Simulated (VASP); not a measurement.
# MnRh (Pm-3m) in VASP: further runs, part 3 of 3

VASP 6.6.1. Earlier steps stand in the parts before.

### 5 Single point, PBEsol, collinear spin, ferromagnetic start (16.66 Å³/atom)

This run uses another cell than the first one, of 16.66 Å³/atom.

File INCAR:

```
ALGO     = Fast           # electronic algorithm
EDIFF    = 1E-6           # SCF threshold, eV
ENCUT    = 520            # plane-wave cutoff, eV
GGA      = PS             # functional
ISIF     = 2              # what is computed and relaxed
ISMEAR   = 0              # smearing method
ISPIN    = 2              # spin polarisation
LASPH    = True           # aspherical terms in the spheres
LCHARG   = True           # write CHGCAR
LELF     = True           # ELF
LMAXMIX  = 4              # l up to which the mixer works
LORBIT   = 11             # projections on sites
LREAL    = False          # projectors in reciprocal space
LVHAR    = True         
LWAVE    = False          # write WAVECAR
MAGMOM   = 3.5 1          # initial moments
NBANDS   = 25             # bands
NELM     = 150            # most SCF steps
NUPDOWN  = 4.5            # fixed moment
PREC     = Accurate       # precision mode
SIGMA    = 0.15           # smearing width, eV
```

File KPOINTS:

```
k-points
0
Gamma
  16 16 16
```

File POSCAR:

```
MnRh
1.0
    3.2181906685      0.0000000000      0.0000000000
    0.0000000000      3.2181906685      0.0000000000
    0.0000000000      0.0000000000      3.2181906685
Mn Rh
1 1
Direct
    0.0000000000      0.0000000000      0.0000000000
    0.5000000000      0.5000000000      0.5000000000
```

Potentials or basis: VASP PAW PBE potentials, release 64 (Mn_pv, Rh_pv).

Started as:

```console
$ cat potpaw_PBE.64/Mn_pv/POTCAR potpaw_PBE.64/Rh_pv/POTCAR > POTCAR
$ mpirun -np 1 vasp_std > vasp.out
```

OUTCAR:

```text
EDIFF = 1E-6
   ENCUT = 520
   GGA = PS
   ISIF = 2
   ISMEAR = 0
   ISPIN = 2
   LASPH = True
   LORBIT = 11
   LREAL = False
   NELM = 150
   NUPDOWN = 4.5
   PREC = Accurate

 ion  position               nearest neighbor table
   1  0.000  0.000  0.000-   2 2.79   2 2.79   2 2.79   2 2.79   2 2.79   2 2.79   2 2.79   2 2.79

   2  0.500  0.500  0.500-   1 2.79   1 2.79   1 2.79   1 2.79   1 2.79   1 2.79   1 2.79   1 2.79

  LATTYP: Found a simple cubic cell.
 ALAT       =     3.2181906685

  Lattice vectors:

 A1 = (   3.2181906685,   0.0000000000,   0.0000000000)
 A2 = (   0.0000000000,   3.2181906685,   0.0000000000)
 A3 = (   0.0000000000,   0.0000000000,   3.2181906685)

Analysis of symmetry for initial positions (statically):
=====================================================================
 Subroutine PRICEL returns:
 Original cell was already a primitive cell.

 Routine SETGRP: Setting up the symmetry group for a
 simple cubic supercell.

 Subroutine GETGRP returns: Found 48 space group operations
 (whereof 48 operations were pure point group operations)
 out of a pool of 48 trial point group operations.

The static configuration has the point symmetry O_h .

Analysis of symmetry for dynamics (positions and initial velocities):
=====================================================================
 Subroutine PRICEL returns:
 Original cell was already a primitive cell.

 Routine SETGRP: Setting up the symmetry group for a
 simple cubic supercell.

 Subroutine GETGRP returns: Found 48 space group operations
 (whereof 48 operations were pure point group operations)
 out of a pool of 48 trial point group operations.

The dynamic configuration has the point symmetry O_h .

Analysis of structural, dynamic, and magnetic symmetry:
[... 144 lines left out ...]
 Gauss-broadening in eV      SIGMA  =   0.15
  energy-cutoff  :      520.00
  volume of cell :       33.33
 maximum number of plane-waves:       916
 NGX is ok and might be reduce to    24
   NGX = 11   NGY = 11   NGZ = 11

 number of electron      28.0000037 magnetization       4.5000015

 Free energy of the ion-electron system (eV)
  ---------------------------------------------------
  ext. energy  EPLUGINS =         0.00000000
  ---------------------------------------------------
  free energy    TOTEN  =       -17.30852880 eV

  energy without entropy =      -17.28069426  energy(sigma->0) =      -17.29461153

 E-fermi :   6.9167     XC(G=0): -12.2817

 val. band max:        7.1098480236   @ k =   0.3125   0.1875   0.0625
 cond. band min:       6.9179422684   @ k =   0.4375   0.4375   0.1875
 fundamental gap:     -0.1919057552
 Fermi energy:         7.1142718247

 spin component 1

 k-point     1 :       0.0000    0.0000    0.0000
  band No.  band energies     occupation
      1     -42.4412      1.00000
      2     -42.4412      1.00000
      3     -42.4412      1.00000
      4     -38.6641      1.00000
      5     -38.6641      1.00000
      6     -38.6641      1.00000
[... 661 lines left out ...]
     24      23.1401      0.00000
     25      24.2127      0.00000

 [... further k-points ...]

 spin component 2

 k-point     1 :       0.0000    0.0000    0.0000
  band No.  band energies     occupation
      1     -38.4275      1.00000
      2     -38.4275      1.00000
      3     -38.4275      1.00000
      4     -38.1984      1.00000
      5     -38.1984      1.00000
      6     -38.1984      1.00000
[... 661 lines left out ...]
     24      23.6151      0.00000
     25      25.1066      0.00000

 [... further k-points ...]
[... 5 lines left out ...]
  --------------------------------------------------------------------------------------
  -------------------------------------------------------------------------------------
  Total       -5.1440024     -5.1440024     -5.1440024      0.0000000      0.0000000     -0.0000000
  in kB     -247.2728494   -247.2728494   -247.2728494      0.0000000      0.0000000     -0.0000000
  external PRESSURE =    -247.2728494 kB  Pullay stress =       0.0000000 kB

 VOLUME and BASIS-vectors are now :
 -----------------------------------------------------------------------------
  energy-cutoff  :      520.00
  volume of cell :       33.33
      direct lattice vectors                 reciprocal lattice vectors
     3.218190669  0.000000000  0.000000000     0.310733609  0.000000000  0.000000000
     0.000000000  3.218190669  0.000000000     0.000000000  0.310733609  0.000000000
     0.000000000  0.000000000  3.218190669     0.000000000  0.000000000  0.310733609

 POSITION                                       TOTAL-FORCE (eV/Angst)
 -----------------------------------------------------------------------------------
      0.00000      0.00000      0.00000         0.000000      0.000000      0.000000
      1.60910      1.60910      1.60910         0.000000      0.000000      0.000000
 -----------------------------------------------------------------------------------
    total drift:                                0.000000      0.000000     -0.000000

  FREE ENERGIE OF THE ION-ELECTRON SYSTEM (eV)
  ---------------------------------------------------
  free  energy   TOTEN  =       -17.3085287958 eV

  energy  without entropy=      -17.2806942598  energy(sigma->0) =      -17.29461153

 total charge

# of ion       s       p       d       tot
------------------------------------------
    1        0.306   6.200   4.863  11.369
    2        0.329   6.167   7.125  13.621
--------------------------------------------------
tot          0.635  12.367  11.988  24.990

 magnetization (x)

# of ion       s       p       d       tot
------------------------------------------
    1        0.026   0.023   3.787   3.837
    2       -0.021   0.004   0.498   0.481
--------------------------------------------------
tot          0.005   0.028   4.286   4.319
```

OSZICAR:

```text
N       E                     dE             d eps       ncg     rms          rms(c)
DAV:   1     0.296842817322E+03    0.29684E+03   -0.16031E+04 16636   0.131E+03
DAV:   2    -0.919698554612E+01   -0.30604E+03   -0.29247E+03 17271   0.402E+02
DAV:   3    -0.190961949070E+02   -0.98992E+01   -0.97655E+01 18093   0.823E+01
DAV:   4    -0.191941736239E+02   -0.97979E-01   -0.97951E-01 18506   0.805E+00
DAV:   5    -0.191959704205E+02   -0.17968E-02   -0.17967E-02 18711   0.112E+00    0.134E+01
RMM:   6    -0.235629914840E+02   -0.43670E+01   -0.13940E+01 19394   0.267E+01    0.350E+01
RMM:   7    -0.172533601901E+02    0.63096E+01   -0.32437E+00 18010   0.129E+01    0.814E+00
RMM:   8    -0.172853899199E+02   -0.32030E-01   -0.15216E-01 18243   0.300E+00    0.344E+00
RMM:   9    -0.173098089484E+02   -0.24419E-01   -0.45107E-02 18766   0.145E+00    0.151E+00
RMM:  10    -0.173079393973E+02    0.18696E-02   -0.54908E-03 19407   0.624E-01    0.720E-01
RMM:  11    -0.173082747179E+02   -0.33532E-03   -0.14007E-03 18998   0.290E-01    0.263E-01
RMM:  12    -0.173085453035E+02   -0.27059E-03   -0.55425E-04 19880   0.217E-01    0.750E-02
RMM:  13    -0.173085230767E+02    0.22227E-04   -0.10347E-04 20629   0.903E-02    0.240E-02
RMM:  14    -0.173085282503E+02   -0.51737E-05   -0.21705E-05 21438   0.376E-02    0.116E-02
RMM:  15    -0.173085287958E+02   -0.54550E-06   -0.46299E-06 16933   0.167E-02
   1 F= -.17308529E+02 E0= -.17294612E+02  d E =-.278345E-01  mag=     4.5000
```

Wall time 2.2 min (1 thread of Intel Xeon 8259CL, shared host); peak memory 0.31 GiB.

What came out:

```yaml
Free_energy: -17.3085 eV
Pressure: -24.7 GPa
Net_moment: 4.50 μB per cell
Site_moments: Mn +3.84; Rh +0.48 μB
Valence_electrons_inside_the_program's_atomic_spheres: Mn 11.37; Rh 13.62
```

Caveat: the cell stands under tension; the PAW data sets were made with another functional, which shifts forces and pressure a little; the total moment is fixed, so each spin has its own Fermi level and the state may be an excited one.

### 6 Single point, PBEsol, collinear spin, ferromagnetic start (16.66 Å³/atom)

This run uses another cell than the first one, of 16.66 Å³/atom.

File INCAR:

```
PREC = Accurate ; ENCUT = 520
EDIFF = 1E-7 ; ISMEAR = 0
SIGMA = 0.15 ; LREAL = F
LASPH = T ; NELM = 150
ALGO = Fast ; ISIF = 2
LWAVE = F ; LCHARG = F
ISPIN = 2 ; MAGMOM = 1.4 0.4
LORBIT = 11 ; NUPDOWN = 1.8
LMAXMIX = 4 ; GGA = PS
NBANDS = 25
```

File KPOINTS:

```
Automatic mesh
0
Gamma
  16 16 16
```

POSCAR is that of step 5.

Potentials or basis: VASP PAW PBE potentials, release 64 (Mn_pv, Rh_pv).

Started as:

```console
$ cat potpaw_PBE.64/Mn_pv/POTCAR potpaw_PBE.64/Rh_pv/POTCAR > POTCAR
$ mpirun -np 1 vasp_std > vasp.out
```

Wall time 2.7 min (1 thread of Intel Xeon 8259CL, shared host); peak memory 0.31 GiB.

The run converged. Its results:

| Quantity | Value |
| --- | --- |
| Free energy | -16.2948 eV |
| Pressure | -31.2 GPa |
| Net moment | 1.80 μB per cell |
| Site moments | Mn +2.63; Rh -0.84 μB |
| Valence electrons inside the program's atomic spheres | Mn 11.40; Rh 13.53 |

Caveat: the cell stands under tension; the PAW data sets were made with another functional, which shifts forces and pressure a little; the total moment is fixed, so each spin has its own Fermi level and the state may be an excited one.

### 7 Summary

```csv
fixed moment (μB),cell,pressure (GPa),moment (μB)
2.7,"a = 2.924 Å, 2 atoms",7.1,2.70
4.5,"a = 2.924 Å, 2 atoms",21.5,4.50
2.25,"a = 2.924 Å, 2 atoms",5.0,2.25
4.5,"a = 3.218 Å, 2 atoms",-24.7,4.50
1.8,"a = 3.218 Å, 2 atoms",-31.2,1.80
```

Alike in all rows: task single point; level PBEsol; potentials or basis VASP PAW PBE potentials, release 64 (Mn_pv, Rh_pv); spin collinear, ferromagnetic start; k mesh 16 × 16 × 16; cutoff (eV) 520; smearing gaussian 0.15 eV.

Caveats: the PAW data sets were made with another functional, which shifts forces and pressure a little; the total moment is fixed, so each spin has its own Fermi level and the state may be an excited one; the cell stands under pressure (at least some runs); the cell stands under tension (at least some runs).

Absolute energies hang on the potentials; compare differences alone.
